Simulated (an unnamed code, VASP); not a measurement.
**Cross-check of ZnS (Wurtzite-2H) between VASP and the unnamed code**

Wanted: the spread between two codes on one cell, functional and k mesh. The cell is taken from a series of runs on this material, whose earlier steps may have relaxed, scaled, displaced or heated it; both programs get it as it stands.

Program: unnamed-code development build. Level of theory: plane waves, with VASP 6.6.1 beside it; HSE06. Results are calculated unless marked as measured.

## (1) Set-up

Symmetry: P6_3mc, No. 186, hexagonal system. Conventional cell: a = 3.811 Å, b = 3.811 Å, c = 6.234 Å, α = 90.00°, β = 90.00°, γ = 120.00°. Nearest to Zn lie 4 S at 2.33 to 2.34 Å. S has 4 Zn at 2.33 to 2.34 Å nearest. Farther neighbours and most contacts between anions are not listed.

## (2) the unnamed code: single point, HSE06

The unnamed code runs on its PAW soft_1 files.

A single point takes one fixed geometry, so differences don't come from the geometry; what else differs is listed under the comparison.

Input file input.yaml:

```yaml
crystal:
  lattice:
    - [3.811, 0.0, 0.0]
    - [-1.9055, 3.3004228138, 0.0]
    - [0.0, 0.0, 6.234]
  atoms:
    - { symbol: Zn, position: [0.6666666667, 0.3333333333, 0.5050426937] }
    - { symbol: Zn, position: [0.3333333333, 0.6666666667, 0.0050426937] }
    - { symbol: S, position: [0.6666666667, 0.3333333333, 0.8799573063] }
    - { symbol: S, position: [0.3333333333, 0.6666666667, 0.3799573063] }
kpoints:
  mp_grid: { grid: [4, 4, 3] }
scf:
  occupations: { method: fixed }
hamiltonian:
  xc: hse06
  pseudopotentials: { kind: paw, paw: { folder: soft_1 } }
output:
  efg: { quadrupole_moments_barn: { Zn: 0.122, S: -0.0694 } }
```

On the command line:

```bash
> dft run input.yaml --threads 4 --pin off --max-ram 8192MiB --backend cpu --events-out ev --progress --plain --runs-dir out
```

Numbers of over 12 decimals in the logs are rounded to 6 here.

Output:

```text
Engine: dft (development build), aarch64-unknown-linux-gnu
Pseudopotentials: kind: paw
Pseudopotential: Zn, paw, valence charge 12, recommended cutoff 420 eV (normal), soft_1/Zn.paw
Pseudopotential: S, paw, valence charge 6, recommended cutoff 420 eV (normal), soft_1/S.paw
Functional definition: HSE06
  parameter a = 0.25
  parameter omega = 0.11/bohr
  exchange = pbe_x - a*pbe_x_sr(omega) + a*exact_x_sr(omega)
  correlation = pbe_c
davidson cushion auto → on  (no smearing: the cushion is to keep the highest requested band from converging to the state above it; pin scf.eigensolver.cushion to override)
Crystal: 4 atoms, lattice volume = 78.411 Å³
Basis set: ecut = 420 eV, 1521 PW (Γ)
Bands: 22, of which v1, the nominal top of the filled ones, is band 18 counted from 1 (17 counted from 0)
Symmetry: 12 space group operations
Space group: P63mc (ITA 186), of the structure as read, at distance tolerance 4.3e-5 Å
k-points: 8 of 48 (time reversal used)
Non-local potential: Zn, projectors of the file, l = 0: 2, l = 1: 2, l = 2: 3, l = 3: 1
Non-local potential: S, projectors of the file, l = 0: 2, l = 1: 2, l = 2: 1
PAW form: soft (Blöchl's): semilocal exchange-correlation on the pseudo side does not see the compensation charge
PAW frozen core: Zn, regenerated for the run's functional, and the local potential with it (the file was generated under x = pbe(κ = 0.804, μ = 0.219515), c = pbe(β = 0.066725))
PAW frozen core: S, regenerated for the run's functional, and the local potential with it (the file was generated under x = pbe(κ = 0.804, μ = 0.219515), c = pbe(β = 0.066725))
PAW one-centre angular grid: Zn, 590 points (default); XC on 64 Gauss nodes
PAW one-centre angular grid: S, 110 points (default); XC on 64 Gauss nodes
Initial density: superposition of atomic densities (chi_scale 0.1, normalization cell, long waves kept (reshape's long-wave potential 0.00 eV rms))
Initial wavefunctions: pseudopotential atomic-orbital guess
Functional: x = pbe(κ = 0.804, μ = 0.219515), c = pbe(β = 0.066725), warm-up for x = pbe(κ = 0.804, μ = 0.219515) + 0.25 (exact − pbe) at short range (hse, ω = 0.207870 Å⁻¹), c = pbe(β = 0.066725); HSE06 as pw.x's `hse` composes it (authors' and Libxc's form: `xc: wpbeh`)
iter 1 solved again at ethr=2.61e-3 eV; its pass at ethr=1.00e-1 eV (dr2=9.41e-1 eV) is discarded
SCF iter   1: F=—  HF=-8445.593144 eV  |F-HF|=—  |Δ(HF+E_count)|=         —  Δρ=4.21e-2  dr2=8.47e-1  ethr=2.61e-3  ⟨swp⟩=5.9  Hψ=1127  notcnv=0
preconditioner: auto → none  [insulator: Δε(μ)=2.416 eV  Ē_g=11.058 eV  n_scr=22 (ndim 8)  ℏωp=25.2 eV  f_vac=0.006]
SCF iter   2: F=—  HF=-8445.413054 eV  |F-HF|=—  |Δ(HF+E_count)|=   1.80e-1  Δρ=1.44e-2  dr2=9.41e-2  ethr=2.35e-3  ⟨swp⟩=3.1  Hψ=478  notcnv=0  defer=1
SCF iter   3: F=—  HF=-8445.402592 eV  |F-HF|=—  |Δ(HF+E_count)|=   1.05e-2  Δρ=1.06e-2  dr2=4.32e-2  ethr=2.61e-4  ⟨swp⟩=4.1  Hψ=570  notcnv=0
iter 4 solved again at ethr=7.69e-6 eV; its pass at ethr=1.20e-4 eV (dr2=2.77e-3 eV) is discarded
SCF iter   4: F=—  HF=-8445.395398 eV  |F-HF|=—  |Δ(HF+E_count)|=   7.19e-3  Δρ=2.33e-3  dr2=2.94e-3  ethr=7.69e-6  ⟨swp⟩=4.0  Hψ=984  notcnv=0
SCF iter   5: F=—  HF=-8445.395350 eV  |F-HF|=—  |Δ(HF+E_count)|=   4.77e-5  Δρ=6.36e-4  dr2=2.04e-4  ethr=7.69e-6  ⟨swp⟩=3.0  Hψ=424  notcnv=0
SCF iter   6: F=-8445.395406 eV  HF=-8445.395412 eV  |F-HF|=5.66e-6  |Δ(HF+E_count)|=   6.18e-5  Δρ=1.01e-4  dr2=8.72e-6  ethr=5.66e-7  ⟨swp⟩=4.5  Hψ=566  notcnv=0
SCF 1 stopped early in 6 iterations: F = -8445.395406 eV  dr2 = 8.72e-6
  greatest PAW one-centre occupation: 0.983 electrons in one spin orbital (limit 2), on the Zn atom at site 0 (counted from 0), in its partial waves of l = 2
Initial density: handed on by an earlier stage of this run
Initial wavefunctions: those handed on with the density
Functional: x = pbe(κ = 0.804, μ = 0.219515) + 0.25 (exact − pbe) at short range (hse, ω = 0.207870 Å⁻¹), c = pbe(β = 0.066725); HSE06 as pw.x's `hse` composes it (authors' and Libxc's form: `xc: wpbeh`)
Exchange kernel: α = 0.2500, screened, ω = 0.2079 Å⁻¹, Wigner–Seitz truncation, v(0) = 1030.4292 eV·Å³, q-mesh 4×4×3, nearest image of the exchange supercell L = 15.24 Å, pair-density grid 18×18×30, without the augmentation charges, whose exchange is taken in its separable form by FFT convolution over the k-point mesh (sized by the pseudopotential files, 24×24×45 at the most), smooth part of the exact exchange by density-matrix convolution
Frozen-core exchange: fock
iter 1 solved again at ethr=4.32e-4 eV; its pass at ethr=1.00e-1 eV (dr2=1.56e-1 eV) is discarded
SCF iter   1: F=—  HF=-8446.808907 eV  |F-HF|=—  |Δ(HF+E_count)|=         —  Δρ=2.32e-2  dr2=1.96e-1  ethr=4.32e-4  ⟨swp⟩=4.1  Hψ=978  notcnv=0
preconditioner: auto → none  [insulator: Δε(μ)=3.429 eV  Ē_g=13.260 eV  n_scr=22 (ndim 8)  ℏωp=25.2 eV  f_vac=0.040]
[...]
SCF 2 stopped early in 5 iterations: F = -8446.743564 eV  dr2 = 9.36e-7
  greatest PAW one-centre occupation: 0.986 electrons in one spin orbital (limit 2), on the Zn atom at site 1 (counted from 0), in its partial waves of l = 2
hybrid outer 1: dexx = +1.697e-2 eV
Exchange kernel: α = 0.2500, screened, ω = 0.2079 Å⁻¹, Wigner–Seitz truncation, v(0) = 1030.4292 eV·Å³, q-mesh 4×4×3, nearest image of the exchange supercell L = 15.24 Å, pair-density grid 18×18×30, without the augmentation charges, whose exchange is taken in its separable form by FFT convolution over the k-point mesh (sized by the pseudopotential files, 24×24×45 at the most), smooth part of the exact exchange by density-matrix convolution
Frozen-core exchange: fock
[...]
preconditioner: auto → none  [insulator: Δε(μ)=3.458 eV  Ē_g=13.003 eV  n_scr=22 (ndim 8)  ℏωp=25.2 eV  f_vac=0.041]
[...]
SCF iter   4: F=—  HF=-8446.762512 eV  |F-HF|=—  |Δ(HF+E_count)|=   2.34e-6  Δρ=9.05e-5  dr2=3.30e-6  ethr=6.99e-8  ⟨swp⟩=2.0  Hψ=392  notcnv=0
SCF iter   5: F=-8446.762512 eV  HF=-8446.762512 eV  |F-HF|=3.05e-8  |Δ(HF+E_count)|=   1.78e-7  Δρ=5.82e-6  dr2=4.06e-8  ethr=9.17e-9  ⟨swp⟩=2.9  Hψ=404  notcnv=0
SCF 3 converged in 5 iterations: F = -8446.762512 eV  dr2 = 4.06e-8
hybrid outer 2: dexx = +2.540e-4 eV
Exchange kernel: α = 0.2500, screened, ω = 0.2079 Å⁻¹, Wigner–Seitz truncation, v(0) = 1030.4292 eV·Å³, q-mesh 4×4×3, nearest image of the exchange supercell L = 15.24 Å, pair-density grid 18×18×30, without the augmentation charges, whose exchange is taken in its separable form by FFT convolution over the k-point mesh (sized by the pseudopotential files, 24×24×45 at the most), smooth part of the exact exchange by density-matrix convolution
Frozen-core exchange: fock
SCF iter   1: F=—  HF=-8446.762811 eV  |F-HF|=—  |Δ(HF+E_count)|=         —  Δρ=2.30e-4  dr2=2.69e-5  ethr=1.41e-7  ⟨swp⟩=4.8  Hψ=631  notcnv=0
preconditioner: auto → none  [insulator: Δε(μ)=3.456 eV  Ē_g=12.985 eV  n_scr=22 (ndim 8)  ℏωp=25.2 eV  f_vac=0.041]
iter 2 solved again at ethr=2.66e-9 eV; its pass at ethr=7.48e-8 eV (dr2=9.57e-7 eV) is discarded
SCF iter   2: F=—  HF=-8446.762801 eV  |F-HF|=—  |Δ(HF+E_count)|=   1.00e-5  Δρ=3.32e-5  dr2=9.27e-7  ethr=2.66e-9  ⟨swp⟩=4.0  Hψ=986  notcnv=0
SCF iter   3: F=—  HF=-8446.762801 eV  |F-HF|=—  |Δ(HF+E_count)|=   4.92e-7  Δρ=3.44e-5  dr2=4.14e-7  ethr=2.58e-9  ⟨swp⟩=4.0  Hψ=582  notcnv=0
SCF iter   4: F=-8446.762800 eV  HF=-8446.762800 eV  |F-HF|=2.11e-8  |Δ(HF+E_count)|=   6.04e-8  Δρ=1.39e-5  dr2=8.07e-8  ethr=1.15e-9  ⟨swp⟩=2.0  Hψ=392  notcnv=0
SCF 4 converged in 4 iterations: F = -8446.762800 eV  dr2 = 8.07e-8
hybrid outer 3: dexx = +5.018e-6 eV, Δε = 3.25e-3 eV (about 5.32e-4 eV left of the loop's levels)
Exchange kernel: α = 0.2500, screened, ω = 0.2079 Å⁻¹, Wigner–Seitz truncation, v(0) = 1030.4292 eV·Å³, q-mesh 4×4×3, nearest image of the exchange supercell L = 15.24 Å, pair-density grid 18×18×30, without the augmentation charges, whose exchange is taken in its separable form by FFT convolution over the k-point mesh (sized by the pseudopotential files, 24×24×45 at the most), smooth part of the exact exchange by density-matrix convolution
Frozen-core exchange: fock
SCF iter   1: F=—  HF=-8446.762806 eV  |F-HF|=—  |Δ(HF+E_count)|=         —  Δρ=4.28e-5  dr2=1.03e-6  ethr=2.79e-9  ⟨swp⟩=5.1  Hψ=626  notcnv=0
preconditioner: auto → none  [insulator: Δε(μ)=3.456 eV  Ē_g=12.984 eV  n_scr=22 (ndim 8)  ℏωp=25.2 eV  f_vac=0.042]
iter 2 solved again at ethr=1.03e-10 eV; its pass at ethr=2.79e-9 eV (dr2=3.71e-8 eV) is discarded
SCF iter   2: F=-8446.762806 eV  HF=-8446.762806 eV  |F-HF|=2.61e-8  |Δ(HF+E_count)|=   3.33e-7  Δρ=7.55e-6  dr2=3.76e-8  ethr=1.03e-10  ⟨swp⟩=3.2  Hψ=946  notcnv=0
SCF 5 converged in 2 iterations: F = -8446.762806 eV  dr2 = 3.76e-8
hybrid outer 4: dexx = +1.026e-7 eV, Δε = 5.29e-4 eV (about 9.18e-5 eV left of the loop's levels)
hybrid SCF converged: 4 outer / 16 inner (+6 warm-up), |dexx| = 1.03e-7 eV, tail = 1.71e-8 eV
Stability not checked: this state was not tested for a lower state beside it, because the functional holds exact exchange (a hybrid, or Hartree-Fock), whose exchange loop this test does not read (fock_operator; see scf.lower_state_search)
Free energy (F): -8446.762806 eV
Frozen-core exchange: fock
Harris-Foulkes:  -8446.762806 eV  (|F-HF|=2.61e-8)
Internal energy: -8446.762806 eV  (E = F + TS)
E sigma→0 (E₀):  -8446.762806 eV
Fermi energy:    5.139109 eV
--- Per-component energies (eV) ---
  E_band       = -52.482418
  E_kinetic    = 504.972940
  E_local      = -4556.328904  (includes V_loc(G=0)·N_el)
  E_nonlocal   = 1722.559565
  E_hartree    = 1746.496837
  E_xc         = -268.951741
  E_vxc        = -215.180485  (∫ρ·V_xc dr)
  E_exx        = -106.501902  (= α·E_x^exact, valence–valence)
  E_paw        = -4981.073750  (= ΣΔE_a)
  E_vpaw       = -788.498949  (= ΣTr[D̂ρ^β])
  E_aug_tail   = -0.000501  (compensation charges beyond the density's cutoff)
  E_ewald      = -2509.018812
  E_core_change = 1.083462  (= ΣΔE_core)
  E_smearing   = -0.000000  (= −TS)
  E_closure    = -0.000000  (closes the sum)
  Σ components = -8446.762806   (vs F -8446.762806, Δ=-1.82e-12)
--- PAW observables at the nuclei: V_zz in 10²¹ V/m², potentials from the cell's mean, atoms counted from 1 ---
  atom   1  Zn V_zz =    +0.121676   η = 0.0000   by run symmetry: allowed   C_q = +0.3589 MHz
            electrostatic potential = -3942.927015 V   contact ρ = 170042.062158 e/Å³
  atom   2  Zn V_zz =    +0.121676   η = 0.0000   by run symmetry: allowed   C_q = +0.3589 MHz
            electrostatic potential = -3942.927015 V   contact ρ = 170042.062158 e/Å³
  atom   3  S  V_zz =    +0.496392   η = 0.0000   by run symmetry: allowed   C_q = -0.8330 MHz
            electrostatic potential = -1632.914784 V   contact ρ = 19888.952074 e/Å³
  atom   4  S  V_zz =    +0.496392   η = 0.0000   by run symmetry: allowed   C_q = -0.8330 MHz
            electrostatic potential = -1632.914784 V   contact ρ = 19888.952074 e/Å³
--- Band table (eV; the first three rows and the last of 8) ---
  k-point 0: bands = [... 14 lower, 4.1784, 5.0794, 5.1391, 5.1391, 8.5947]
  k-point 1: bands = [... 14 lower, 4.4029, 4.4029, 4.8819, 4.8819, 9.7522]
  k-point 2: bands = [... 14 lower, 2.7904, 3.3961, 4.4826, 4.6610, 10.3307]
  k-point 7: bands = [... 14 lower, 2.0590, 2.7913, 3.0243, 3.8690, 10.8256]
  guard bands above this table: 3 of the run's 22 bands. The solve was not asked for them (output.publish_guard_bands: true or output.eigenvalues: true publishes all)
fft plans: ranked — 6 lengths (probe disabled); 22 noted on the structural route
```

Wall time 8.3 s (4 threads of Arm Neoverse V2, shared host); peak memory 0.8 GiB.

(Part 1 of 2 ends here.)

[Lines on the potential files, build, host, timing and source positions are cut from VASP's logs without a mark.]

[Logs are printed without paths, hosts, clocks, repeated set-up lines and the standing remarks that a program may print on its own settings, such as how far it seeks lower states.]

[Hosts, paths, dates, database ids (printed as entryN), source tags and the programs' standing remarks are cut or masked in the printed files.]

[VASP runs that did not converge can be left out without a line of their own.]
